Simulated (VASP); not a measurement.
# Li3Au (Fm-3m) in VASP: further runs

Li3Au is run at these levels: PBEsol; tasks: single point.

Everything below comes from runs of VASP 6.6.1. Logs are shortened: lines on timing, memory, paths and dates and some standing lists are left out, and cuts for length are marked.

### Step 1. The cell of the first run

Symmetry: Fm-3m, No. 225, cubic system. Conventional cell: a = 6.302 Å, b = 6.302 Å, c = 6.302 Å, α = 90.00°, β = 90.00°, γ = 90.00°. Li (site symmetry -43m) has 10 Li at 2.73 to 3.15 Å and 4 Au at 2.73 Å within 3.6 Å. Li (site symmetry m-3m) has 8 Li at 2.73 Å and 6 Au at 3.15 Å within 3.6 Å. Within 3.6 Å of Au (site symmetry m-3m) lie 14 Li at 2.73 to 3.15 Å.

### Step 2. Single point, PBEsol

INCAR

```
SYSTEM = Li3Au
ALGO     = Normal         ! electronic algorithm
EDIFF    = 1E-7           ! SCF threshold, eV
ENCUT    = 520            ! plane-wave cutoff, eV
GGA      = PS             ! functional
ISIF     = 2              ! what is computed and relaxed
ISMEAR   = -1             ! smearing method
LASPH    = .TRUE.         ! aspherical terms in the spheres
LCHARG   = .FALSE.        ! write CHGCAR
LREAL    = .FALSE.        ! projectors in reciprocal space
LWAVE    = .FALSE.        ! write WAVECAR
NBANDS   = 18             ! bands
NELM     = 60             ! most SCF steps
PREC     = Accurate       ! precision mode
SIGMA    = 0.2            ! smearing width, eV
```

KPOINTS

```
k-points
0
G
  6 6 6
  0 0 0
```

POSCAR

```
Li3Au
1.0
    0.0000000000      3.1510000000      3.1510000000
    3.1510000000      0.0000000000      3.1510000000
    3.1510000000      3.1510000000      0.0000000000
Li Au
3 1
Direct
    0.2500000000      0.2500000000      0.2500000000
    0.7500000000      0.7500000000      0.7500000000
    0.5000000000      0.5000000000      0.5000000000
    0.0000000000      0.0000000000      0.0000000000
```

Potentials or basis: VASP PAW PBE potentials, release 64 (Li_sv, Au).

Command:

```console
$ cat potpaw_PBE.64/Li_sv/POTCAR potpaw_PBE.64/Au/POTCAR > POTCAR
$ mpirun -np 1 vasp_std > vasp.out
```

OUTCAR:

```text
SYSTEM = Li3Au
   EDIFF = 1E-7
   ENCUT = 520
   GGA = PS
   ISIF = 2
   ISMEAR = -1
   LASPH = .TRUE.
   LREAL = .FALSE.
   NELM = 60
   PREC = Accurate

 ion  position               nearest neighbor table
   1  0.250  0.250  0.250-   4 2.73   4 2.73   4 2.73   4 2.73
   2  0.750  0.750  0.750-   4 2.73   4 2.73   4 2.73   4 2.73
   3  0.500  0.500  0.500-
   4  0.000  0.000  0.000-   2 2.73   2 2.73   2 2.73   1 2.73   2 2.73   1 2.73   1 2.73   1 2.73

  LATTYP: Found a face centered cubic cell.
 ALAT       =     6.3020000000

  Lattice vectors:

 A1 = (   0.0000000000,   3.1510000000,   3.1510000000)
 A2 = (   3.1510000000,   0.0000000000,   3.1510000000)
 A3 = (   3.1510000000,   3.1510000000,   0.0000000000)

Analysis of symmetry for initial positions (statically):
=====================================================================
 Subroutine PRICEL returns:
 Original cell was already a primitive cell.

 Routine SETGRP: Setting up the symmetry group for a
 face centered cubic supercell.

 Subroutine GETGRP returns: Found 48 space group operations
 (whereof 48 operations were pure point group operations)
 out of a pool of 48 trial point group operations.

The static configuration has the point symmetry O_h .

Analysis of symmetry for dynamics (positions and initial velocities):
=====================================================================
 Subroutine PRICEL returns:
 Original cell was already a primitive cell.

 Routine SETGRP: Setting up the symmetry group for a
 face centered cubic supercell.

 Subroutine GETGRP returns: Found 48 space group operations
 (whereof 48 operations were pure point group operations)
 out of a pool of 48 trial point group operations.

The dynamic configuration has the point symmetry O_h .

 Subroutine INISYM returns: Found 48 space group operations
 (whereof 48 operations are pure point group operations),
 and found     1 'primitive' translations

----------------------------------------------------------------------------------------

                                     Primitive cell

  volume of cell :      62.5713

  direct lattice vectors                    reciprocal lattice vectors
     0.000000000  3.151000000  3.151000000    -0.158679784  0.158679784  0.158679784
     3.151000000  0.000000000  3.151000000     0.158679784 -0.158679784  0.158679784
     3.151000000  3.151000000  0.000000000     0.158679784  0.158679784 -0.158679784

  length of vectors
     4.456186935  4.456186935  4.456186935     0.274841448  0.274841448  0.274841448

  position of ions in fractional coordinates (direct lattice)
     0.250000000  0.250000000  0.250000000
     0.750000000  0.750000000  0.750000000
     0.500000000  0.500000000  0.500000000
     0.000000000  0.000000000  0.000000000

  ion indices of the primitive-cell ions
   primitive index   ion index
                 1           1
                 2           2
                 3           3
                 4           4

----------------------------------------------------------------------------------------

 KPOINTS: k-points

Automatic generation of k-mesh.
 Grid dimensions read from file:
 generate k-points for:    6    6    6

 Generating k-lattice:

  Cartesian coordinates                     Fractional coordinates (reciprocal lattice)
    -0.026446631  0.026446631  0.026446631     0.166666667  0.000000000  0.000000000
     0.026446631 -0.026446631  0.026446631     0.000000000  0.166666667  0.000000000
     0.026446631  0.026446631 -0.026446631     0.000000000  0.000000000  0.166666667

  Length of vectors
     0.045806908  0.045806908  0.045806908

  Shift w.r.t. Gamma in fractional coordinates (k-lattice)
     0.000000000  0.000000000  0.000000000

 Subroutine IBZKPT returns following result:
 ===========================================

 Found     16 irreducible k-points:

 Following reciprocal coordinates:
            Coordinates               Weight
  0.000000  0.000000  0.000000      1.000000
  0.166667  0.000000  0.000000      8.000000
  0.333333  0.000000  0.000000      8.000000
  0.500000  0.000000  0.000000      4.000000
  0.166667  0.166667  0.000000      6.000000
  0.333333  0.166667  0.000000     24.000000
[... 8 lines left out ...]
 -0.333333  0.333333  0.166667     24.000000
 -0.333333  0.500000  0.166667     12.000000
   k-points           NKPTS =     16   k-points in BZ     NKDIM =     16   number of bands    NBANDS=     18
   number of dos      NEDOS =    301   number of ions     NIONS =      4
   total plane-waves  NPLWV =  46656
   dimension x,y,z NGX =    36 NGY =   36 NGZ =   36
   dimension x,y,z NGXF=    72 NGYF=   72 NGZF=   72
   ions per type =               3   1
   NGX,Y,Z   is equivalent  to a cutoff of  13.43, 13.43, 13.43 a.u.
   NGXF,Y,Z  is equivalent  to a cutoff of  26.86, 26.86, 26.86 a.u.
 SYSTEM =  Li3Au
   PREC   = accura    normal or accurate (medium, high low for compatibility)
   ISTART =      0    job   : 0-new  1-cont  2-samecut
   ICHARG =      2    charge: 1-file 2-atom 10-const
   ISPIN  =      1    spin polarized calculation?
   LNONCOLLINEAR =      F non collinear calculations
   LSORBIT =      F    spin-orbit coupling
   LASPH  =      T    aspherical Exc in radial PAW
   ENCUT  =  520.0 eV  38.22 Ry    6.18 a.u.   8.29  8.29  8.29*2*pi/ulx,y,z
   NELM   =     60;   NELMIN=  2; NELMDL= -5     # of ELM steps
   EDIFF  = 0.1E-06   stopping-criterion for ELM
   LREAL  =      F    real-space projection
   EDIFFG = 0.1E-05   stopping-criterion for IOM
   NSW    =      0    number of steps for IOM
   IBRION =     -1    ionic relax: 0-MD 1-quasi-New 2-CG
   NFREE  =      0    steps in history (QN), initial steepest desc. (CG)
   ISIF   =      2    stress and relaxation
   ISYM   =      2    0-nonsym 1-usesym 2-fastsym
   POTIM  = 0.5000    time-step for ionic-motion
   TEBEG  =    0.0;   TEEND  =   0.0 temperature during run
   PSTRESS=    0.0 pullay stress
   NELECT =      20.0000    total number of electrons
   NUPDOWN=      -1.0000    fix difference up-down
   EMIN   =  10.00;   EMAX   =-10.00  energy-range for DOS
   EFERMI =   0.00;   METHOD = LEGACY
   ISMEAR =    -1;   SIGMA  =   0.20  broadening in eV -4-tet -1-fermi 0-gaus
   EFERMI_NEDOS =   21; number of points for ismear=-14 and -15
   IALGO  =     38    algorithm
   IMIX   =      4    mixing-type and parameters
     AMIX     =   0.40;   BMIX     =  1.00
     AMIX_MAG =   1.60;   BMIX_MAG =  1.00
  volume/ion in A,a.u.               =      15.64       105.56
  Fermi-wavevector in a.u.,A,eV,Ry     =   1.119334  2.115235 17.046862  1.252909
  Thomas-Fermi vector in A             =   2.255972
   LORBIT       =      0    0 simple, 1 ext, 2 COOP (PROOUT), +10 PAW based schemes
   GGA     = PS    functional components
   LHFCALC =     F    Hartree Fock is set to
   AEXX    =    0.0000 exact exchange contribution
   IVDW    =     0    specifies the selected vdW correction
   LEPSILON=     F    determine dielectric tensor
   LRPA    =     F    only Hartree local field effects (RPA)
 non-spin polarized calculation
  energy-cutoff  :      520.00
  volume of cell :       62.57
 maximum number of plane-waves:      1700
 NGX is ok and might be reduce to    36
   NGX = 17   NGY = 17   NGZ = 17

 number of electron      20.0000003 magnetization

 Free energy of the ion-electron system (eV)
  ---------------------------------------------------
  ext. energy  EPLUGINS =         0.00000000
  ---------------------------------------------------
  free energy    TOTEN  =       -11.36855342 eV

  energy without entropy =      -11.17878738  energy(sigma->0) =      -11.27367040

 E-fermi :   3.5204     XC(G=0):  -9.1839

 val. band max:        3.2484029433   @ k =  -0.3333   0.5000   0.1667
 cond. band min:       3.5701591843   @ k =  -0.3333   0.5000   0.1667
 fundamental gap:      0.3217562409
 Fermi energy:         3.5203756930

 k-point     1 :       0.0000    0.0000    0.0000
  band No.  band energies     occupation
      1     -42.2378      2.00000
      2     -41.6535      2.00000
      3     -41.6398      2.00000
      4      -2.4392      2.00000
      5      -0.9364      2.00000
      6      -0.9364      2.00000
[... 10 lines left out ...]
     17      10.2374      0.00000
     18      10.2374      0.00000

 k-point     2 :       0.1667    0.0000    0.0000
  band No.  band energies     occupation
      1     -42.2374      2.00000
      2     -41.6526      2.00000
      3     -41.6409      2.00000
      4      -2.1980      2.00000
      5      -0.9090      2.00000
      6      -0.8903      2.00000
[... 10 lines left out ...]
     17      10.3700      0.00000
     18      10.3837      0.00000

 k-point     3 :       0.3333    0.0000    0.0000
  band No.  band energies     occupation
      1     -42.2367      2.00000
      2     -41.6504      2.00000
      3     -41.6435      2.00000
      4      -1.6534      2.00000
      5      -0.8744      2.00000
      6      -0.8744      2.00000
[... 10 lines left out ...]
     17      12.2028      0.00000
     18      12.2028      0.00000

 k-point     4 :       0.5000    0.0000    0.0000
  band No.  band energies     occupation
      1     -42.2364      2.00000
      2     -41.6474      2.00000
      3     -41.6468      2.00000
      4      -1.4297      2.00000
      5      -0.9000      2.00000
      6      -0.9000      2.00000
[... 10 lines left out ...]
     17      14.1736      0.00000
     18      14.1736      0.00000

 k-point     5 :       0.1667    0.1667    0.0000
  band No.  band energies     occupation
      1     -42.2374      2.00000
      2     -41.6525      2.00000
      3     -41.6412      2.00000
      4      -2.1148      2.00000
      5      -0.9342      2.00000
      6      -0.8476      2.00000
[... 10 lines left out ...]
     17      11.9509      0.00000
     18      11.9509      0.00000

 k-point     6 :       0.3333    0.1667    0.0000
  band No.  band energies     occupation
      1     -42.2367      2.00000
      2     -41.6509      2.00000
      3     -41.6430      2.00000
      4      -1.6364      2.00000
      5      -0.8840      2.00000
      6      -0.8305      2.00000
[... 10 lines left out ...]
     17      12.0944      0.00000
     18      13.4451      0.00000

 k-point     7 :       0.5000    0.1667    0.0000
  band No.  band energies     occupation
      1     -42.2363      2.00000
      2     -41.6483      2.00000
      3     -41.6459      2.00000
      4      -1.2668      2.00000
      5      -0.8938      2.00000
      6      -0.8031      2.00000
[... 10 lines left out ...]
     17      12.7795      0.00000
     18      14.3136      0.00000

 k-point     8 :      -0.3333    0.1667    0.0000
  band No.  band energies     occupation
      1     -42.2364      2.00000
      2     -41.6491      2.00000
      3     -41.6451      2.00000
      4      -1.3203      2.00000
      5      -0.8846      2.00000
      6      -0.7965      2.00000
[... 10 lines left out ...]
     17      11.6344      0.00000
     18      14.0811      0.00000
[... 61 lines left out ...]
     17      14.4493      0.00000
     18      14.5434      0.00000

 k-point    12 :      -0.3333    0.3333    0.0000
  band No.  band energies     occupation
      1     -42.2361      2.00000
      2     -41.6473      2.00000
      3     -41.6472      2.00000
      4      -1.0971      2.00000
      5      -0.7506      2.00000
      6      -0.6668      2.00000
[... 10 lines left out ...]
     17      13.0670      0.00000
     18      13.4527      0.00000

 k-point    13 :       0.5000    0.5000    0.0000
  band No.  band energies     occupation
      1     -42.2360      2.00000
      2     -41.6497      2.00000
      3     -41.6448      2.00000
      4      -1.3144      2.00000
      5      -0.9279      2.00000
      6      -0.4679      2.00000
[... 10 lines left out ...]
     17      14.5095      0.00000
     18      14.5095      0.00000

 k-point    14 :       0.5000    0.3333    0.1667
  band No.  band energies     occupation
      1     -42.2362      2.00000
      2     -41.6494      2.00000
      3     -41.6447      2.00000
      4      -1.1950      2.00000
      5      -0.8807      2.00000
      6      -0.8511      2.00000
[... 10 lines left out ...]
     17      12.8552      0.00000
     18      14.5227      0.00000

 k-point    15 :      -0.3333    0.3333    0.1667
  band No.  band energies     occupation
      1     -42.2361      2.00000
      2     -41.6473      2.00000
      3     -41.6471      2.00000
      4      -0.9841      2.00000
      5      -0.9303      2.00000
      6      -0.6874      2.00000
[... 10 lines left out ...]
     17      13.0159      0.00000
     18      14.1577      0.00000

 k-point    16 :      -0.3333    0.5000    0.1667
  band No.  band energies     occupation
      1     -42.2359      2.00000
      2     -41.6484      2.00000
      3     -41.6459      2.00000
      4      -1.1006      2.00000
      5      -0.8430      2.00000
      6      -0.6208      2.00000
[... 10 lines left out ...]
     17      14.2952      0.00000
     18      14.8484      0.00000

------------------------ aborting loop because EDIFF is reached ----------------------------------------

  FORCE on cell =-STRESS in cart. coord.  units (eV):
  Direction    XX          YY          ZZ          XY          YZ          ZX
  --------------------------------------------------------------------------------------
  -------------------------------------------------------------------------------------
  Total       -0.5406272     -0.5406272     -0.5406272      0.0000000     -0.0000000     -0.0000000
  in kB      -13.8430974    -13.8430974    -13.8430974      0.0000000     -0.0000000     -0.0000000
  external PRESSURE =     -13.8430974 kB  Pullay stress =       0.0000000 kB

 VOLUME and BASIS-vectors are now :
 -----------------------------------------------------------------------------
  energy-cutoff  :      520.00
  volume of cell :       62.57
      direct lattice vectors                 reciprocal lattice vectors
     0.000000000  3.151000000  3.151000000    -0.158679784  0.158679784  0.158679784
     3.151000000  0.000000000  3.151000000     0.158679784 -0.158679784  0.158679784
     3.151000000  3.151000000  0.000000000     0.158679784  0.158679784 -0.158679784

 POSITION                                       TOTAL-FORCE (eV/Angst)
 -----------------------------------------------------------------------------------
      1.57550      1.57550      1.57550         0.000000      0.000000      0.000000
      4.72650      4.72650      4.72650        -0.000000     -0.000000     -0.000000
      3.15100      3.15100      3.15100         0.000000      0.000000      0.000000
      0.00000      0.00000      0.00000         0.000000     -0.000000      0.000000
 -----------------------------------------------------------------------------------
    total drift:                               -0.000000      0.000000      0.000000

  FREE ENERGIE OF THE ION-ELECTRON SYSTEM (eV)
  ---------------------------------------------------
  free  energy   TOTEN  =       -11.3685534184 eV

  energy  without entropy=      -11.1787873827  energy(sigma->0) =      -11.27367040
```

Run time: 17 s. Hardware: 1 thread of AMD EPYC 9R45 (Zen 5), shared host; peak memory 0.17 GiB.

Results:

| Property | Result |
| --- | --- |
| Free energy | -11.3686 eV |
| Band gap on the k mesh | zero (band 10 reaches 7.51 eV, above the bottom of band 11 at 2.97 eV) |

Caveat: the cutoff is under 1.25 times the usual one of these potentials, so pressure, stress and relaxed cells hold a basis-set (Pulay) error; the PAW data sets were made with another functional, which shifts forces and pressure a little; spin-orbit coupling is left out, which moves the levels of the heavy elements.

(Continued in part 2 of 2.)
